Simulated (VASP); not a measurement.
# CdGa3 (Imm2) in VASP: single point with PBE

Aim: the single point of CdGa3 with PBE.

All numbers are computed with VASP 6.6.1; they aren't measurements. Logs are shortened: lines on timing, memory, paths and dates and some standing lists are left out, and cuts for length are marked.

### 1 The cell of the first run

The structure is orthorhombic, space group Imm2 (No. 44). Conventional cell: a = 3.300 Å, b = 9.952 Å, c = 5.080 Å, α = 90.00°, β = 90.00°, γ = 90.00°. Around Cd (site symmetry mm2) lie 10 Ga at 3.02 to 3.11 Å and 2 Cd at 3.30 Å. Ga (site symmetry mm2) has 4 Cd at 3.03 Å and 8 Ga at 3.06 to 3.30 Å as nearest neighbours. Around Ga (site symmetry m) lie 3 Cd at 3.02 to 3.11 Å and 9 Ga at 3.03 to 3.30 Å.

The cell comes from a database or a generator and needn't be the stable form of this composition.

### 2 Single point, PBE (Mg replaced by Cd, lengths x 1.004, strained and moved within the space group)

INCAR

```
PREC = Accurate ; ENCUT = 520
EDIFF = 1E-6 ; ISMEAR = 0
SIGMA = 0.1 ; LREAL = F
LASPH = T ; NELM = 100
ALGO = Fast ; ISIF = 2
LWAVE = F ; LCHARG = F
GGA = PE ; NBANDS = 34
```

KPOINTS

```
regular mesh
0
Gamma
  6 6 6
```

POSCAR

```
CdGa3
1.0
   -1.6501358039      4.9761386130      2.5402439675
    1.6501358039     -4.9761386130      2.5402439675
    1.6501358039      4.9761386130     -2.5402439675
Cd Ga
1 3
Direct
    0.8382603800      0.3382603800      0.5000000000
    0.3383501700      0.3383501700      0.0000000000
    0.2472448000      0.9950277300      0.2522170700
    0.7428106600      0.9950277300      0.7477829300
```

Potentials or basis: VASP PAW PBE potentials, release 64 (Cd, Ga_d).

Started as:

```bash
$ cat potpaw_PBE.64/Cd/POTCAR potpaw_PBE.64/Ga_d/POTCAR > POTCAR
$ mpirun -np 1 vasp_std > vasp.out
```

OUTCAR:

```text
PREC = Accurate
   ENCUT = 520
   EDIFF = 1E-6
   ISMEAR = 0
   LREAL = F
   LASPH = T
   NELM = 100
   ISIF = 2
   GGA = PE

 ion  position               nearest neighbor table
   1  0.838  0.338  0.500-   3 3.02   4 3.02   2 3.03   2 3.03   2 3.03   2 3.03   4 3.11   4 3.11
                             3 3.11   3 3.11
   2  0.338  0.338  0.000-   1 3.03   1 3.03   1 3.03   1 3.03
   3  0.247  0.995  0.252-   1 3.02   1 3.11   1 3.11
   4  0.743  0.995  0.748-   1 3.02   1 3.11   1 3.11

  LATTYP: Found a body centered orthorhombic cell.
 ALAT       =     3.3002716078
 B/A-ratio  =     1.5394150963
 C/A-ratio  =     3.0155933840

  Lattice vectors:

 A1 = (  -1.6501358039,   4.9761386130,  -2.5402439675)
 A2 = (   1.6501358039,   4.9761386130,   2.5402439675)
 A3 = (   1.6501358039,  -4.9761386130,  -2.5402439675)

Analysis of symmetry for initial positions (statically):
=====================================================================
 Subroutine PRICEL returns:
 Original cell was already a primitive cell.

 Routine SETGRP: Setting up the symmetry group for a
 body centered orthorhombic supercell.

 Subroutine GETGRP returns: Found  4 space group operations
 (whereof  4 operations were pure point group operations)
 out of a pool of  8 trial point group operations.

The static configuration has the point symmetry C_2v.

Analysis of symmetry for dynamics (positions and initial velocities):
=====================================================================
 Subroutine PRICEL returns:
 Original cell was already a primitive cell.

 Routine SETGRP: Setting up the symmetry group for a
 body centered orthorhombic supercell.

 Subroutine GETGRP returns: Found  4 space group operations
 (whereof  4 operations were pure point group operations)
 out of a pool of  8 trial point group operations.

The dynamic configuration has the point symmetry C_2v.

 Subroutine INISYM returns: Found  4 space group operations
 (whereof  4 operations are pure point group operations),
 and found     1 'primitive' translations

----------------------------------------------------------------------------------------

                                     Primitive cell

  volume of cell :      83.4349

  direct lattice vectors                    reciprocal lattice vectors
    -1.650135804  4.976138613  2.540243967     0.000000000  0.100479516  0.196831488
     1.650135804 -4.976138613  2.540243967     0.303005364  0.000000000  0.196831488
     1.650135804  4.976138613 -2.540243967     0.303005364  0.100479516  0.000000000

  length of vectors
     5.825610962  5.825610962  5.825610962     0.220994950  0.361323796  0.319230926

  position of ions in fractional coordinates (direct lattice)
     0.838260380  0.338260380  0.500000000
     0.338350170  0.338350170  0.000000000
     0.247244800  0.995027730  0.252217070
     0.742810660  0.995027730  0.747782930

  ion indices of the primitive-cell ions
   primitive index   ion index
                 1           1
                 2           2
                 3           3
                 4           4

----------------------------------------------------------------------------------------

 KPOINTS: regular mesh

Automatic generation of k-mesh.
 Grid dimensions read from file:
 generate k-points for:    6    6    6

 Generating k-lattice:

  Cartesian coordinates                     Fractional coordinates (reciprocal lattice)
     0.000000000  0.016746586  0.032805248     0.166666667  0.000000000 -0.000000000
     0.050500894  0.000000000  0.032805248     0.000000000  0.166666667 -0.000000000
     0.050500894  0.016746586  0.000000000     0.000000000  0.000000000  0.166666667

  Length of vectors
     0.036832492  0.060220633  0.053205154

  Shift w.r.t. Gamma in fractional coordinates (k-lattice)
     0.000000000  0.000000000  0.000000000

 Subroutine IBZKPT returns following result:
 ===========================================

 Found     46 irreducible k-points:

 Following reciprocal coordinates:
            Coordinates               Weight
  0.000000  0.000000  0.000000      1.000000
  0.166667  0.000000  0.000000      4.000000
  0.333333  0.000000 -0.000000      4.000000
  0.500000 -0.000000  0.000000      2.000000
  0.000000  0.166667  0.000000      4.000000
  0.166667  0.166667  0.000000      8.000000
[... 16 lines left out ...]
 -0.166667  0.166667  0.166667      2.000000
  0.166667  0.333333  0.166667      4.000000
 [... further k-points ...]
   k-points           NKPTS =     46   k-points in BZ     NKDIM =     46   number of bands    NBANDS=     34
   number of dos      NEDOS =    301   number of ions     NIONS =      4
   total plane-waves  NPLWV = 110592
   dimension x,y,z NGX =    48 NGY =   48 NGZ =   48
   dimension x,y,z NGXF=    96 NGYF=   96 NGZF=   96
   ions per type =               1   3
   NGX,Y,Z   is equivalent  to a cutoff of  13.70, 13.70, 13.70 a.u.
   NGXF,Y,Z  is equivalent  to a cutoff of  27.40, 27.40, 27.40 a.u.
 SYSTEM =  unknown system
   PREC   = accura    normal or accurate (medium, high low for compatibility)
   ISTART =      0    job   : 0-new  1-cont  2-samecut
   ICHARG =      2    charge: 1-file 2-atom 10-const
   ISPIN  =      1    spin polarized calculation?
   LNONCOLLINEAR =      F non collinear calculations
   LSORBIT =      F    spin-orbit coupling
   LASPH  =      T    aspherical Exc in radial PAW
   ENCUT  =  520.0 eV  38.22 Ry    6.18 a.u.  10.83 10.83 10.83*2*pi/ulx,y,z
   NELM   =    100;   NELMIN=  2; NELMDL= -5     # of ELM steps
   EDIFF  = 0.1E-05   stopping-criterion for ELM
   LREAL  =      F    real-space projection
   EDIFFG = 0.1E-04   stopping-criterion for IOM
   NSW    =      0    number of steps for IOM
   IBRION =     -1    ionic relax: 0-MD 1-quasi-New 2-CG
   NFREE  =      0    steps in history (QN), initial steepest desc. (CG)
   ISIF   =      2    stress and relaxation
   ISYM   =      2    0-nonsym 1-usesym 2-fastsym
   POTIM  = 0.5000    time-step for ionic-motion
   TEBEG  =    0.0;   TEEND  =   0.0 temperature during run
   PSTRESS=    0.0 pullay stress
   NELECT =      51.0000    total number of electrons
   NUPDOWN=      -1.0000    fix difference up-down
   EMIN   =  10.00;   EMAX   =-10.00  energy-range for DOS
   EFERMI =   0.00;   METHOD = LEGACY
   ISMEAR =     0;   SIGMA  =   0.10  broadening in eV -4-tet -1-fermi 0-gaus
   EFERMI_NEDOS =   21; number of points for ismear=-14 and -15
   IALGO  =     68    algorithm
   IMIX   =      4    mixing-type and parameters
     AMIX     =   0.40;   BMIX     =  1.00
     AMIX_MAG =   1.60;   BMIX_MAG =  1.00
  volume/ion in A,a.u.               =      20.86       140.76
  Fermi-wavevector in a.u.,A,eV,Ry     =   1.389363  2.625515 26.263724  1.930329
  Thomas-Fermi vector in A             =   2.513401
   LORBIT       =      0    0 simple, 1 ext, 2 COOP (PROOUT), +10 PAW based schemes
   GGA     = PE    functional components
   LHFCALC =     F    Hartree Fock is set to
   AEXX    =    0.0000 exact exchange contribution
   IVDW    =     0    specifies the selected vdW correction
   LEPSILON=     F    determine dielectric tensor
   LRPA    =     F    only Hartree local field effects (RPA)
 non-spin polarized calculation
 RMM-DIIS sequential band-by-band and
 Gauss-broadening in eV      SIGMA  =   0.10
  energy-cutoff  :      520.00
  volume of cell :       83.43
 maximum number of plane-waves:      2262
 NGX is ok and might be reduce to    48
   NGX = 21   NGY = 21   NGZ = 21

 number of electron      51.0000006 magnetization

 Free energy of the ion-electron system (eV)
  ---------------------------------------------------
  ext. energy  EPLUGINS =         0.00000000
  ---------------------------------------------------
  free energy    TOTEN  =        -9.25245231 eV

  energy without entropy =       -9.24309328  energy(sigma->0) =       -9.24777280

 E-fermi :   4.2976     XC(G=0): -10.6975

 val. band max:        4.2955333632   @ k =   0.5000   0.3333   0.0000
 cond. band min:       4.3094909215   @ k =   0.3333   0.3333   0.1667
 fundamental gap:      0.0139575584
 Fermi energy:         4.2975853212

 k-point     1 :       0.0000    0.0000    0.0000
  band No.  band energies     occupation
      1     -10.6403      2.00000
      2     -10.6172      2.00000
      3     -10.6119      2.00000
      4     -10.6030      2.00000
      5     -10.5992      2.00000
      6     -10.5905      2.00000
[... 26 lines left out ...]
     33      13.3868      0.00000
     34      13.8150      0.00000

 k-point     2 :       0.1667    0.0000    0.0000
  band No.  band energies     occupation
      1     -10.6384      2.00000
      2     -10.6227      2.00000
      3     -10.6053      2.00000
      4     -10.5944      2.00000
      5     -10.5883      2.00000
      6     -10.5751      2.00000
[... 26 lines left out ...]
     33      12.4893      0.00000
     34      13.0044      0.00000

 k-point     3 :       0.3333    0.0000   -0.0000
  band No.  band energies     occupation
      1     -10.6397      2.00000
      2     -10.6134      2.00000
      3     -10.5974      2.00000
      4     -10.5848      2.00000
      5     -10.5761      2.00000
      6     -10.5582      2.00000
[... 26 lines left out ...]
     33      11.6849      0.00000
     34      12.6746      0.00000
[... 704 lines left out ...]
 k-point    23 :      -0.1667    0.1667    0.1667
  band No.  band energies     occupation
      1     -10.6285      2.00000
      2     -10.6208      2.00000
      3     -10.6056      2.00000
      4     -10.5815      2.00000
      5     -10.5698      2.00000
      6     -10.5490      2.00000
[... 26 lines left out ...]
     33      12.2532      0.00000
     34      12.4846      0.00000

 k-point    24 :       0.1667    0.3333    0.1667
  band No.  band energies     occupation
      1     -10.6629      2.00000
      2     -10.6434      2.00000
      3     -10.6422      2.00000
      4     -10.6145      2.00000
      5     -10.5938      2.00000
      6     -10.5833      2.00000
[... 26 lines left out ...]
     33      10.8774      0.00000
     34      11.3522      0.00000

 [... further k-points ...]

------------------------ aborting loop because EDIFF is reached ----------------------------------------

  FORCE on cell =-STRESS in cart. coord.  units (eV):
  Direction    XX          YY          ZZ          XY          YZ          ZX
  --------------------------------------------------------------------------------------
  -------------------------------------------------------------------------------------
  Total       -1.2593516      0.0980950      0.1738383      0.0000000      0.0000000      0.0000000
  in kB      -24.1829904      1.8836922      3.3381698      0.0000000      0.0000000      0.0000000
  external PRESSURE =      -6.3203761 kB  Pullay stress =       0.0000000 kB

 VOLUME and BASIS-vectors are now :
 -----------------------------------------------------------------------------
  energy-cutoff  :      520.00
  volume of cell :       83.43
      direct lattice vectors                 reciprocal lattice vectors
    -1.650135804  4.976138613  2.540243967     0.000000000  0.100479516  0.196831488
     1.650135804 -4.976138613  2.540243967     0.303005364  0.000000000  0.196831488
     1.650135804  4.976138613 -2.540243967     0.303005364  0.100479516  0.000000000

 POSITION                                       TOTAL-FORCE (eV/Angst)
 -----------------------------------------------------------------------------------
      0.00000      4.97614      1.71853        -0.000000      0.000000      0.074864
      0.00000      0.00000      1.71898        -0.000000      0.000000      0.016425
      1.65014     -2.46600      2.51498         0.000000      0.043969     -0.045644
      1.65014      2.46600      2.51498         0.000000     -0.043969     -0.045644
 -----------------------------------------------------------------------------------
    total drift:                                0.000001     -0.000000      0.000348

  FREE ENERGIE OF THE ION-ELECTRON SYSTEM (eV)
  ---------------------------------------------------
  free  energy   TOTEN  =        -9.2524523099 eV

  energy  without entropy=       -9.2430932808  energy(sigma->0) =       -9.24777280
```

Run time: 1.8 min. Hardware: 1 thread of Intel Xeon 6975P-C (Granite Rapids), shared host; peak memory 0.38 GiB.

What came out:

```yaml
Free_energy: -9.2525 eV
Pressure: -0.6 GPa
Largest_force: 0.075 eV/Å
Band_gap_on_the_k_mesh: none (metal or under the smearing width)
```

Forces in eV/Å, atoms in the order of the input:
```
Cd   0.000  0.000  0.075
Ga   0.000  0.000  0.016
Ga   0.000  0.044 -0.046
Ga   0.000 -0.044 -0.046
```

Caveat: the k mesh is coarse (spacing up to 0.38 Å⁻¹), so the values aren't converged.
